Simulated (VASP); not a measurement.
# Gap, carriers and strain in Ca2Ge (Fm-3m), part 9 of 9

Wanted: where the band edges of Ca2Ge lie, how heavy the carriers are and how strain moves the gap. The start is a computed cell from the Materials Project.

VASP 6.6.1, plane waves and PAW; the level of theory is named at each step.

So far, least gap on mesh and path (eV): step 3 (bands on a dense mesh) 0.545; step 8 (bands on the mesh of the strain series) 0.545; step 10 (bands of the strained cell, strain hydrostatic -0.5 %) 0.526; step 12 (bands of the strained cell, strain hydrostatic 0.5 %) 0.563; step 16 (bands of the strained cell, strain along x 0.5 %) 0.531.

### 19. Bands with HSE06, ENCUT 410

This step: HSE06; plane waves and PAW (Ca_sv, Ge_d) (VASP 6.6.1).

A quarter of screened exact exchange corrects much of the semilocal gap error; its cost forces a coarser mesh.

Input file INCAR:

```
SYSTEM = Ca2Ge
PREC = Accurate
ENCUT = 410
EDIFF = 1E-06
NELM = 100
ISMEAR = 0
SIGMA = 0.02
LREAL = .FALSE.
ALGO = Normal
LHFCALC = .TRUE.
AEXX = 0.25
GGA = PE
HFSCREEN = 0.2
LASPH = .TRUE.
NBANDS = 23
PRECFOCK = Fast
LORBIT = 11
LWAVE = .FALSE.
LCHARG = .FALSE.
KPAR = 4
ISIF = 2
```

Input file POSCAR:

```
Ca2Ge
1.0
    0.0000000000      3.5937050000      3.5937050000
    3.5937050000      0.0000000000      3.5937050000
    3.5937050000      3.5937050000      0.0000000000
Ca Ge
2 1
Direct
    0.7500000000      0.7500000000      0.7500000000
    0.2500000000      0.2500000000      0.2500000000
    0.0000000000      0.0000000000      0.0000000000
```

Input file KPOINTS:

```
Automatic mesh
0
Gamma
4 4 4
0 0 0
```

Input file KPOINTS_OPT:

```
Line mode
8
Line-mode
Reciprocal
  0.00000000   0.00000000   0.00000000 GAMMA
  0.50000000   0.00000000   0.50000000 X

  0.50000000   0.00000000   0.50000000 X
  0.50000000   0.25000000   0.75000000 W

  0.50000000   0.25000000   0.75000000 W
  0.37500000   0.37500000   0.75000000 K

  0.37500000   0.37500000   0.75000000 K
  0.00000000   0.00000000   0.00000000 GAMMA

  0.00000000   0.00000000   0.00000000 GAMMA
  0.50000000   0.50000000   0.50000000 L

  0.50000000   0.50000000   0.50000000 L
  0.62500000   0.25000000   0.62500000 U

  0.62500000   0.25000000   0.62500000 U
  0.50000000   0.25000000   0.75000000 W

  0.50000000   0.25000000   0.75000000 W
  0.50000000   0.50000000   0.50000000 L

  0.50000000   0.50000000   0.50000000 L
  0.37500000   0.37500000   0.75000000 K

  0.62500000   0.25000000   0.62500000 U
  0.50000000   0.00000000   0.50000000 X
```

The projector-augmented-wave data sets are Ca_sv and Ge_d (LDA family, release 64).

The run starts from files that an earlier step left in the folder.

Run with:

```console
mpirun -np 4 vasp_std
```

Output:

```text
[banner, memory and clock lines left out]
running    4 mpi-ranks, on    1 nodes
[...]
[... a notice as in an earlier step ...]

 LDA part: xc-table for (Slater+PW92), standard interpolation
 found WAVECAR, reading the header
 POSCAR, INCAR and KPOINTS ok, starting setup
[...]
reading WAVECAR
 the WAVECAR file was read successfully
 initial charge from wavefunction
 entering main loop
       N       E                     dE             d eps       ncg     rms          rms(c)
DAV:   1    -0.109265159073E+02   -0.10927E+02   -0.11222E+00   431   0.130E+01    0.815E-01
DAV:   2    -0.109278416450E+02   -0.13257E-02   -0.60269E-02   466   0.253E+00    0.595E-01
DAV:   3    -0.109240363782E+02    0.38053E-02   -0.13422E-02   459   0.120E+00    0.395E-01
DAV:   4    -0.109238857102E+02    0.15067E-03   -0.36070E-03   644   0.388E-01    0.266E-01
[...]
DAV:   8    -0.109237590840E+02    0.55199E-05   -0.40907E-06   442   0.156E-02    0.326E-02
DAV:   9    -0.109237573610E+02    0.17230E-05   -0.10782E-06   347   0.884E-03    0.194E-02
DAV:  10    -0.109237568453E+02    0.51576E-06   -0.57321E-07   317   0.650E-03
   1 F= -.10923757E+02 E0= -.10923757E+02  d E =-.343748E-14
 Start KPOINTS_OPT (optional k-point list driver)
k-point batch [1-8\80]
       N       E                     dE             ncg
DAV:   1    -0.242353736711E+04   -0.55446E+04      424
DAV:   2    -0.501980628776E+04   -0.25963E+04      375
DAV:   3    -0.530222362088E+04   -0.28242E+03      464
DAV:   4    -0.533572844061E+04   -0.33505E+02      689
[...]
DAV:   8    -0.533734545818E+04   -0.63628E-04      605
DAV:   9    -0.533734546132E+04   -0.31340E-05      389
DAV:  10    -0.533734546142E+04   -0.10355E-06      303
k-point batch [9-16\80]
|                     _     ____    _    _    _____     _                     |
|                    | |   |  _ \  | |  | |  / ____|   | |                    |
|                    | |   | |_) | | |  | | | |  __    | |                    |
|                    |_|   |  _ <  | |  | | | | |_ |   |_|                    |
|                     _    | |_) | | |__| | | |__| |    _                     |
|                    (_)   |____/   \____/   \_____|   (_)                    |
|                                                                             |
|                                                                             |
|     internal error in CHECK_GEN_LAYOUT: G-vectors changed at ik:13 old:     |
|     1742 new: 1741                                                          |
|                                                                             |
|     If you are not a developer, you should not encounter this problem.      |
|     Please submit a bug report.                                             |
|                                                                             |

|                     _     ____    _    _    _____     _                     |
|                    | |   |  _ \  | |  | |  / ____|   | |                    |
|                    | |   | |_) | | |  | | | |  __    | |                    |
|                    |_|   |  _ <  | |  | | | | |_ |   |_|                    |
|                     _    | |_) | | |__| | | |__| |    _                     |
|                    (_)   |____/   \____/   \_____|   (_)                    |
|                                                                             |
|                                                                             |
|     internal error in CHECK_GEN_LAYOUT: G-vectors changed at ik:13 old:     |
|     1742 new: 1741                                                          |
|                                                                             |
|     If you are not a developer, you should not encounter this problem.      |
|     Please submit a bug report.                                             |
|                                                                             |

|                     _     ____    _    _    _____     _                     |
|                    | |   |  _ \  | |  | |  / ____|   | |                    |
|                    | |   | |_) | | |  | | | |  __    | |                    |
|                    |_|   |  _ <  | |  | | | | |_ |   |_|                    |
|                     _    | |_) | | |__| | | |__| |    _                     |
|                    (_)   |____/   \____/   \_____|   (_)                    |
|                                                                             |
|                                                                             |
|     internal error in CHECK_GEN_LAYOUT: G-vectors changed at ik:13 old:     |
|     1742 new: 1741                                                          |
|                                                                             |
|     If you are not a developer, you should not encounter this problem.      |
|     Please submit a bug report.                                             |
|                                                                             |

|                     _     ____    _    _    _____     _                     |
|                    | |   |  _ \  | |  | |  / ____|   | |                    |
|                    | |   | |_) | | |  | | | |  __    | |                    |
|                    |_|   |  _ <  | |  | | | | |_ |   |_|                    |
|                     _    | |_) | | |__| | | |__| |    _                     |
|                    (_)   |____/   \____/   \_____|   (_)                    |
|                                                                             |
|                                                                             |
|     internal error in CHECK_GEN_LAYOUT: G-vectors changed at ik:13 old:     |
|     1742 new: 1741                                                          |
|                                                                             |
|     If you are not a developer, you should not encounter this problem.      |
|     Please submit a bug report.                                             |
|                                                                             |

1
1
1
1
```

Elapsed: 11 min, on 4 MPI ranks of AMD EPYC 7R43, shared host.

The run ended with an error.

VASP's message: “internal error in CHECK_GEN_LAYOUT: G-vectors changed at ik:13 old: 1742 new: 1741”. No number of this run is used.

### 20. Orbitals for bands with HSE06, ENCUT 417

Against the failed run before it, this one has the cutoff, the threshold and the exact exchange changed.

This step: PBE; plane waves and PAW (Ca_sv, Ge_d) (VASP 6.6.1).

Input file INCAR:

```
SYSTEM = Ca2Ge
PREC = Accurate
ENCUT = 417
EDIFF = 1E-05
NELM = 100
ISMEAR = 0
SIGMA = 0.02
LREAL = .FALSE.
ALGO = Normal
GGA = PE
NBANDS = 23
LORBIT = 11
LWAVE = .TRUE.
LCHARG = .FALSE.
KPAR = 4
```

POSCAR is that of step 19.

KPOINTS is that of step 19.

Run with:

```console
mpirun -np 4 vasp_std
```

Output:

```text
[banner, memory and clock lines left out]
running    4 mpi-ranks, on    1 nodes
[...]
[... a notice as in an earlier step ...]

 LDA part: xc-table for (Slater+PW92), standard interpolation
 POSCAR, INCAR and KPOINTS ok, starting setup
[...]
entering main loop
       N       E                     dE             d eps       ncg     rms          rms(c)
DAV:   1     0.302218531671E+03    0.30222E+03   -0.15444E+04   403   0.212E+03
DAV:   2     0.238886394158E+02   -0.27833E+03   -0.27147E+03   368   0.587E+02
DAV:   3    -0.608278608909E+01   -0.29971E+02   -0.29829E+02   452   0.141E+02
DAV:   4    -0.106124876568E+02   -0.45297E+01   -0.45129E+01   729   0.388E+01
[...]
DAV:  10    -0.100993103252E+02   -0.63898E-04   -0.14120E-03   523   0.226E-01    0.287E-02
DAV:  11    -0.100993095306E+02    0.79466E-06   -0.22459E-04   482   0.962E-02    0.135E-02
DAV:  12    -0.100993083694E+02    0.11611E-05   -0.25980E-05   434   0.547E-02
   1 F= -.10099308E+02 E0= -.10099308E+02  d E =-.402271E-31
 writing wavefunctions
```

The job ended after 15 s (4 MPI ranks; peak memory 0.68 GiB; 55 s of CPU time).

Parts of OUTCAR (step 20):

```text
  Total        0.0890785      0.0890785      0.0890785      0.0000000      0.0000000     -0.0000000
  in kB        1.5375395      1.5375395      1.5375395      0.0000000      0.0000000     -0.0000000
  external PRESSURE =       1.5375395 kB  Pullay stress =       0.0000000 kB

 POSITION                                       TOTAL-FORCE (eV/Angst)
 -----------------------------------------------------------------------------------
      5.39056      5.39056      5.39056        -0.000000     -0.000000      0.000000
      1.79685      1.79685      1.79685         0.000000      0.000000      0.000000
      0.00000      0.00000      0.00000        -0.000000     -0.000000     -0.000000
 -----------------------------------------------------------------------------------
    total drift:                                0.000000      0.000000      0.000000

  FREE ENERGIE OF THE ION-ELECTRON SYSTEM (eV)
  ---------------------------------------------------
  free  energy   TOTEN  =       -10.0993083694 eV

  energy  without entropy=      -10.0993083694  energy(sigma->0) =      -10.09930837

[... 1 part as in an earlier step ...]

[... 2 further parts left out ...]
[key lines of the parts left out:]
E-fermi :   2.4182
```

Numbers from this step:

* pressure: 0.1538 GPa
* gap on the k-mesh: 0.5594 eV
* least direct gap on the k-mesh: 0.5594 eV

The run ends at a pressure of 0.15 GPa.

### 21. Bands with HSE06, ENCUT 417

This step: HSE06; plane waves and PAW (Ca_sv, Ge_d) (VASP 6.6.1).

Input file INCAR:

```
SYSTEM = Ca2Ge
PREC = Accurate
ENCUT = 417
EDIFF = 1E-06
NELM = 100
ISMEAR = 0
SIGMA = 0.02
LREAL = .FALSE.
ALGO = Normal
LHFCALC = .TRUE.
AEXX = 0.25
GGA = PE
HFSCREEN = 0.2
LASPH = .TRUE.
NBANDS = 23
PRECFOCK = Fast
LORBIT = 11
LWAVE = .FALSE.
LCHARG = .FALSE.
KPAR = 4
ISIF = 2
```

POSCAR is that of step 20.

KPOINTS is that of step 20.

KPOINTS_OPT is that of step 19.

The WAVECAR or CHGCAR of an earlier step is read.

Run with:

```console
mpirun -np 4 vasp_std
```

Output:

```text
[... set-up lines as in an earlier step ...]
 entering main loop
       N       E                     dE             d eps       ncg     rms          rms(c)
DAV:   1    -0.109266624380E+02   -0.10927E+02   -0.11222E+00   431   0.130E+01    0.814E-01
DAV:   2    -0.109280081624E+02   -0.13457E-02   -0.60365E-02   466   0.253E+00    0.595E-01
DAV:   3    -0.109242078947E+02    0.38003E-02   -0.13426E-02   459   0.120E+00    0.395E-01
DAV:   4    -0.109240587833E+02    0.14911E-03   -0.36065E-03   651   0.388E-01    0.266E-01
[...]
DAV:   8    -0.109239333786E+02    0.55885E-05   -0.41011E-06   427   0.157E-02    0.326E-02
DAV:   9    -0.109239316383E+02    0.17403E-05   -0.11150E-06   363   0.891E-03    0.194E-02
DAV:  10    -0.109239311222E+02    0.51617E-06   -0.56417E-07   324   0.651E-03
   1 F= -.10923931E+02 E0= -.10923931E+02  d E =-.343566E-14
 Start KPOINTS_OPT (optional k-point list driver)
k-point batch [1-8\80]
       N       E                     dE             ncg
DAV:   1    -0.244896420476E+04   -0.57772E+04      417
DAV:   2    -0.502745201991E+04   -0.25785E+04      368
DAV:   3    -0.529602876742E+04   -0.26858E+03      431
DAV:   4    -0.533574045785E+04   -0.39712E+02      722
[...]
DAV:   8    -0.533746039072E+04   -0.51604E-04      597
DAV:   9    -0.533746039314E+04   -0.24142E-05      382
DAV:  10    -0.533746039325E+04   -0.10864E-06      303
k-point batch [9-16\80]
 -----------------------------------------------------------------------------
|                     _     ____    _    _    _____     _                     |
|                    | |   |  _ \  | |  | |  / ____|   | |                    |
|                    | |   | |_) | | |  | | | |  __    | |                    |
|                    |_|   |  _ <  | |  | | | | |_ |   |_|                    |
|                     _    | |_) | | |__| | | |__| |    _                     |
|                    (_)   |____/   \____/   \_____|   (_)                    |
|                                                                             |
|                                                                             |
|     internal error in CHECK_GEN_LAYOUT: G-vectors changed at ik:11 old:     |
|     1774 new: 1773                                                          |
|                                                                             |
|     If you are not a developer, you should not encounter this problem.      |
|     Please submit a bug report.                                             |
|                                                                             |
 -----------------------------------------------------------------------------

 -----------------------------------------------------------------------------
|                     _     ____    _    _    _____     _                     |
[...]
|                    |_|   |  _ <  | |  | | | | |_ |   |_|                    |
|                     _    | |_) | | |__| | | |__| |    _                     |
|                    (_)   |____/   \____/   \_____|   (_)                    |
|                                                                             |
|                                                                             |
|     internal error in CHECK_GEN_LAYOUT: G-vectors changed at ik:11 old:     |
|     1774 new: 1773                                                          |
|                                                                             |
|     If you are not a developer, you should not encounter this problem.      |
|     Please submit a bug report.                                             |
|                                                                             |
 -----------------------------------------------------------------------------

 -----------------------------------------------------------------------------
|                     _     ____    _    _    _____     _                     |
|                    | |   |  _ \  | |  | |  / ____|   | |                    |
|                    | |   | |_) | | |  | | | |  __    | |                    |
|                    |_|   |  _ <  | |  | | | | |_ |   |_|                    |
|                     _    | |_) | | |__| | | |__| |    _                     |
|                    (_)   |____/   \____/   \_____|   (_)                    |
|                                                                             |
|                                                                             |
|     internal error in CHECK_GEN_LAYOUT: G-vectors changed at ik:11 old:     |
|     1774 new: 1773                                                          |
|                                                                             |
|     If you are not a developer, you should not encounter this problem.      |
|     Please submit a bug report.                                             |
|                                                                             |
 -----------------------------------------------------------------------------

 -----------------------------------------------------------------------------
|                     _     ____    _    _    _____     _                     |
|                    | |   |  _ \  | |  | |  / ____|   | |                    |
|                    | |   | |_) | | |  | | | |  __    | |                    |
|                    |_|   |  _ <  | |  | | | | |_ |   |_|                    |
|                     _    | |_) | | |__| | | |__| |    _                     |
|                    (_)   |____/   \____/   \_____|   (_)                    |
|                                                                             |
|                                                                             |
|     internal error in CHECK_GEN_LAYOUT: G-vectors changed at ik:11 old:     |
|     1774 new: 1773                                                          |
|                                                                             |
|     If you are not a developer, you should not encounter this problem.      |
|     Please submit a bug report.                                             |
|                                                                             |
 -----------------------------------------------------------------------------

1
1
1
1
```

Elapsed: 12 min, on 4 MPI ranks.

The run ended with an error.

VASP's message: “internal error in CHECK_GEN_LAYOUT: G-vectors changed at ik:11 old: 1774 new: 1773”. No number of this run is used.

### 22. Outcome

```yaml
gap_lda: 0.545 eV
gap_with_spin_orbit_coupling: 0.512 eV
electron_masses_over_the_table_s_valid_entries_with_spin_orbit_coupling: 0.37 to 0.52 electron masses
hole_masses_over_the_table_s_valid_entries_with_spin_orbit_coupling: 0.36 to 3.1 electron masses
mean_electronic_dielectric_constant_mesh_untested_at_a_direct_gap_this_small_it_can_come_out_too_large: 12.9
```

In this Fm-3m structure the LDA gap is 0.55 eV and direct. Spin-orbit coupling changes the gap by -33 meV on the same mesh. The masses of the two step lengths differ by up to 2 %, so the edges with valid masses are near parabolic there; other directions were not tested. The strain series leaves spin-orbit coupling out, which changes how the degenerate or nearly degenerate top splits under uniaxial strain, so those slopes would differ with it. Stretching all axes by 0.5 % moves the gap by +18 meV. Where a small direct gap sets a mass, a semilocal functional that makes the gap too small makes the mass too light; phonons, excitons and temperature are left out.

[Lines on the potential files, build, host, timing and source positions are cut from VASP's logs without a mark.]

[Logs are printed without paths, hosts, clocks, repeated set-up lines and the standing remarks that a program may print on its own settings, such as how far it seeks lower states.]

[Hosts, paths, dates, database ids (printed as entryN), source tags and the programs' standing remarks are cut or masked in the printed files.]

[In band tables of VASP the shares of atoms and orbitals are scaled to a sum of 1 inside the atoms' spheres.]

[Gaps and slopes under strain along one axis are those of the sampled path and mesh points; where strain splits equal valleys, another of them can be the edge.]
